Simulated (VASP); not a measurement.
# BaMg2 (P1) in VASP: notebook, part 2 of 2

VASP 6.6.1. Earlier steps stand in the parts before.

### Step 4. Single point, PBE

Input file INCAR:

```
ALGO     = Fast           # electronic algorithm
EDIFF    = 1E-6           # SCF threshold, eV
ENCUT    = 520            # plane-wave cutoff, eV
GGA      = PE             # functional
ISIF     = 2              # what is computed and relaxed
ISMEAR   = -1             # smearing method
LASPH    = True           # aspherical terms in the spheres
LCHARG   = False          # write CHGCAR
LREAL    = False          # projectors in reciprocal space
LWAVE    = False          # write WAVECAR
NBANDS   = 40             # bands
NELM     = 100            # most SCF steps
PREC     = Accurate       # precision mode
SIGMA    = 0.17           # smearing width, eV
```

Input file KPOINTS:

```
k-points
0
Gamma
  2 2 1
```

Input file POSCAR:

```
BaMg2
1.0
    6.6447260000      0.0000000000      0.0000000000
   -3.3223630000      5.7545020000      0.0000000000
    0.0000000000      0.0000000000     10.5821190000
Ba Mg
4 8
Direct
    0.2015052394      0.7467718319      0.4441265497
    0.6343868531      0.2690936592      0.9063307642
    0.5914827082      0.4170647608      0.5767937405
    0.4515728781      0.7468413427      0.0748999326
    0.1209663103      0.4348073908      0.7062479641
    0.8197989214      0.1990267794      0.2301334922
    0.2952520194      0.2439133743      0.2304547889
    0.5828640126      0.8334344136      0.7247886742
   -0.0237699725     -0.0386306235     -0.0194668006
   -0.0222672214      0.1181509712      0.5051823742
    0.7004238945      0.6907808877      0.2952811247
    0.0834639325      0.9305409921      0.7236924854
```

Potentials or basis: VASP PAW PBE potentials, release 64 (Ba_sv, Mg).

Started as:

```sh
> cat potpaw_PBE.64/Ba_sv/POTCAR potpaw_PBE.64/Mg/POTCAR > POTCAR
> mpirun -np 1 vasp_std > vasp.out
```

OUTCAR:

```text
EDIFF = 1E-6
   ENCUT = 520
   GGA = PE
   ISIF = 2
   ISMEAR = -1
   LASPH = True
   LREAL = False
   NELM = 100
   PREC = Accurate

 ion  position               nearest neighbor table
   1  0.202  0.747  0.444-   5 3.34  12 3.44  10 3.52  11 3.53  10 3.72   8 3.76   3 3.78   7 3.79
                            11 3.85   6 3.95   3 4.12   4 4.25   3 4.38
   2  0.634  0.269  0.906-   8 3.35   4 3.53   5 3.55   3 3.67  12 3.74   6 3.75   9 3.82   9 3.87
                             9 4.06   7 4.06   4 4.31
   3  0.591  0.417  0.577-   8 3.20  11 3.37   5 3.47  10 3.61  12 3.65   2 3.67  12 3.69   5 3.72
                             1 3.78  10 4.03   7 4.05  10 4.11   1 4.12   8 4.16   1 4.38
   4  0.452  0.747  0.075-  11 2.99   9 3.20   6 3.22   7 3.39   2 3.53   8 3.78   9 4.18   1 4.25
                             2 4.31
   5  0.121  0.435  0.706-  10 2.80   8 2.89  12 3.24   1 3.34  12 3.43   3 3.47   2 3.55   3 3.72

   6  0.820  0.199  0.230-   7 3.02  11 3.14   4 3.22  10 3.23   9 3.49   7 3.64   2 3.75   1 3.95

   7  0.295  0.244  0.230-  11 2.92   6 3.02   9 3.32   4 3.39  10 3.44   6 3.64   1 3.79   3 4.05
                             2 4.06
   8  0.583  0.833  0.725-   5 2.89  12 3.06   3 3.20  10 3.30   2 3.35   9 3.56   1 3.76   4 3.78
                             3 4.16
   9  0.976  0.961  0.981-  12 2.84   4 3.20   7 3.32   6 3.49   8 3.56   2 3.82   2 3.87   2 4.06
                             4 4.18
  10  0.978  0.118  0.505-   5 2.80  12 2.88   6 3.23   8 3.30  11 3.34   7 3.44   1 3.52   3 3.61
                             1 3.72   3 4.03   3 4.11
  11  0.700  0.691  0.295-   7 2.92   4 2.99   6 3.14  10 3.34   3 3.37   1 3.53   1 3.85
  12  0.083  0.931  0.724-   9 2.84  10 2.88   8 3.06   5 3.24   5 3.43   1 3.44   3 3.65   3 3.69
                             2 3.74

  LATTYP: Found a hexagonal cell.
 ALAT       =     6.6447260000
 C/A-ratio  =     1.5925591213

  Lattice vectors:

 A1 = (   6.6447260000,   0.0000000000,   0.0000000000)
 A2 = (  -3.3223630000,   5.7545020000,   0.0000000000)
 A3 = (   0.0000000000,   0.0000000000,  10.5821190000)

Analysis of symmetry for initial positions (statically):
=====================================================================
 Subroutine PRICEL returns:
 Original cell was already a primitive cell.

 Routine SETGRP: Setting up the symmetry group for a
 hexagonal supercell.

 Subroutine GETGRP returns: Found  1 space group operations
 (whereof  1 operations were pure point group operations)
 out of a pool of 24 trial point group operations.

The static configuration has the point symmetry C_1 .

Analysis of symmetry for dynamics (positions and initial velocities):
=====================================================================
 Subroutine PRICEL returns:
 Original cell was already a primitive cell.

 Routine SETGRP: Setting up the symmetry group for a
 hexagonal supercell.

 Subroutine GETGRP returns: Found  1 space group operations
 (whereof  1 operations were pure point group operations)
 out of a pool of 24 trial point group operations.

The dynamic configuration has the point symmetry C_1 .

 Subroutine INISYM returns: Found  1 space group operations
 (whereof  1 operations are pure point group operations),
 and found     1 'primitive' translations

[... 80 lines left out ...]
   ions per type =               4   8
   NGX,Y,Z   is equivalent  to a cutoff of  12.51, 12.51, 12.57 a.u.
   NGXF,Y,Z  is equivalent  to a cutoff of  25.02, 25.02, 25.14 a.u.
 SYSTEM =  unknown system
   PREC   = accura    normal or accurate (medium, high low for compatibility)
   ISTART =      0    job   : 0-new  1-cont  2-samecut
   ICHARG =      2    charge: 1-file 2-atom 10-const
   ISPIN  =      1    spin polarized calculation?
   LNONCOLLINEAR =      F non collinear calculations
   LSORBIT =      F    spin-orbit coupling
   LASPH  =      T    aspherical Exc in radial PAW
   ENCUT  =  520.0 eV  38.22 Ry    6.18 a.u.  12.35 12.35 19.68*2*pi/ulx,y,z
   NELM   =    100;   NELMIN=  2; NELMDL= -5     # of ELM steps
   EDIFF  = 0.1E-05   stopping-criterion for ELM
   LREAL  =      F    real-space projection
   EDIFFG = 0.1E-04   stopping-criterion for IOM
   NSW    =      0    number of steps for IOM
   IBRION =     -1    ionic relax: 0-MD 1-quasi-New 2-CG
   NFREE  =      0    steps in history (QN), initial steepest desc. (CG)
   ISIF   =      2    stress and relaxation
   ISYM   =      2    0-nonsym 1-usesym 2-fastsym
   POTIM  = 0.5000    time-step for ionic-motion
   TEBEG  =    0.0;   TEEND  =   0.0 temperature during run
   PSTRESS=    0.0 pullay stress
   NELECT =      56.0000    total number of electrons
   NUPDOWN=      -1.0000    fix difference up-down
   EMIN   =  10.00;   EMAX   =-10.00  energy-range for DOS
   EFERMI =   0.00;   METHOD = LEGACY
   ISMEAR =    -1;   SIGMA  =   0.17  broadening in eV -4-tet -1-fermi 0-gaus
   EFERMI_NEDOS =   21; number of points for ismear=-14 and -15
   IALGO  =     68    algorithm
   IMIX   =      4    mixing-type and parameters
     AMIX     =   0.40;   BMIX     =  1.00
     AMIX_MAG =   1.60;   BMIX_MAG =  1.00
  volume/ion in A,a.u.               =      33.72       227.55
  Fermi-wavevector in a.u.,A,eV,Ry     =   0.846808  1.600235  9.756520  0.717084
  Thomas-Fermi vector in A             =   1.962214
   LORBIT       =      0    0 simple, 1 ext, 2 COOP (PROOUT), +10 PAW based schemes
   GGA     = PE    functional components
   LHFCALC =     F    Hartree Fock is set to
   AEXX    =    0.0000 exact exchange contribution
   IVDW    =     0    specifies the selected vdW correction
   LEPSILON=     F    determine dielectric tensor
   LRPA    =     F    only Hartree local field effects (RPA)
 non-spin polarized calculation
 RMM-DIIS sequential band-by-band and
  energy-cutoff  :      520.00
  volume of cell :      404.63
 maximum number of plane-waves:     10894
 NGX is ok and might be reduce to    50
   NGX = 25   NGY = 25   NGZ = 39

 number of electron      56.0000000 magnetization

 Free energy of the ion-electron system (eV)
  ---------------------------------------------------
  ext. energy  EPLUGINS =         0.00000000
  ---------------------------------------------------
  free energy    TOTEN  =       -17.78687507 eV

  energy without entropy =      -16.85311459  energy(sigma->0) =      -17.31999483

 E-fermi :   2.1420     XC(G=0):  -8.1160

 val. band max:        2.1246281237   @ k =   0.5000  -0.0000   0.0000
 cond. band min:       2.2156074512   @ k =   0.5000   0.5000   0.0000
 fundamental gap:      0.0909793276
 Fermi energy:         2.1419837003

 k-point     1 :       0.0000    0.0000    0.0000
  band No.  band energies     occupation
      1     -26.4134      2.00000
      2     -26.2049      2.00000
      3     -26.1179      2.00000
      4     -26.0311      2.00000
      5     -12.1460      2.00000
      6     -11.8099      2.00000
[... 161 lines left out ...]
     39       4.2326      0.00001
     40       4.5279      0.00000

------------------------ aborting loop because EDIFF is reached ----------------------------------------

  FORCE on cell =-STRESS in cart. coord.  units (eV):
  Direction    XX          YY          ZZ          XY          YZ          ZX
  --------------------------------------------------------------------------------------
  -------------------------------------------------------------------------------------
  Total        6.8038323      8.0551761      7.0756198      0.7302717     -0.8614317      1.1115310
  in kB       26.9405661     31.8954076     28.0167406      2.8915960     -3.4109391      4.4012366
  external PRESSURE =      28.9509047 kB  Pullay stress =       0.0000000 kB

 VOLUME and BASIS-vectors are now :
 -----------------------------------------------------------------------------
  energy-cutoff  :      520.00
  volume of cell :      404.63
      direct lattice vectors                 reciprocal lattice vectors
     6.644726000  0.000000000  0.000000000     0.150495295  0.086888492  0.000000000
    -3.322363000  5.754502000  0.000000000     0.000000000  0.173776984  0.000000000
     0.000000000  0.000000000 10.582119000     0.000000000  0.000000000  0.094499032

 POSITION                                       TOTAL-FORCE (eV/Angst)
 -----------------------------------------------------------------------------------
     -1.14210      4.29730      4.69980         0.796548      0.154634     -0.798309
      3.32130      1.54850      9.59090        -0.329304      1.039479      0.587504
      2.54460      2.40000      6.10370         0.415350     -0.741227     -0.732587
      0.51930      4.29770      0.79260        -2.024292     -1.228486     -1.260320
     -0.64080      2.50210      7.47360        -0.069414     -0.046274      0.932030
      4.78610      1.14530      2.43530        -0.244083      0.751525      0.591080
      1.15150      1.40360      2.43870         0.235606     -0.591471      0.188860
      1.10400      4.79600      7.66980        -0.061241      0.556908      0.136710
      3.29276      5.53220     10.37612         0.555388      0.445317      0.447321
      6.10423      0.67990      5.34590        -0.678271     -0.325045     -0.785206
      2.35910      3.97510      3.12470         0.896483      0.333252      0.333455
     -2.53700      5.35480      7.65820         0.507230     -0.348612      0.359462
 -----------------------------------------------------------------------------------
    total drift:                                0.000265     -0.000604      0.001160

  FREE ENERGIE OF THE ION-ELECTRON SYSTEM (eV)
  ---------------------------------------------------
  free  energy   TOTEN  =       -17.7868750715 eV

  energy  without entropy=      -16.8531145908  energy(sigma->0) =      -17.31999483
```

Run time: 1.9 min. Hardware: 1 thread of Intel Xeon Platinum 8559C (Emerald Rapids), shared host; peak memory 0.48 GiB.

What came out:

```
Free energy            : -17.7869 eV
Pressure               : 2.9 GPa
Largest force          : 2.682 eV/Å
Band gap on the k mesh : none (metal or under the smearing width)
```

Forces on the atoms (eV/Å):
```
Ba   0.797  0.155 -0.798
Ba  -0.329  1.039  0.588
Ba   0.415 -0.741 -0.733
Ba  -2.024 -1.228 -1.260
Mg  -0.069 -0.046  0.932
Mg  -0.244  0.752  0.591
Mg   0.236 -0.591  0.189
Mg  -0.061  0.557  0.137
Mg   0.555  0.445  0.447
Mg  -0.678 -0.325 -0.785
Mg   0.896  0.333  0.333
Mg   0.507 -0.349  0.359
```

Caveat: the k mesh is coarse (spacing up to 0.59 Å⁻¹), so the values aren't converged; forces of over 1 eV/Å show positions far from the minimum, so gaps and moduli don't describe the material at rest.
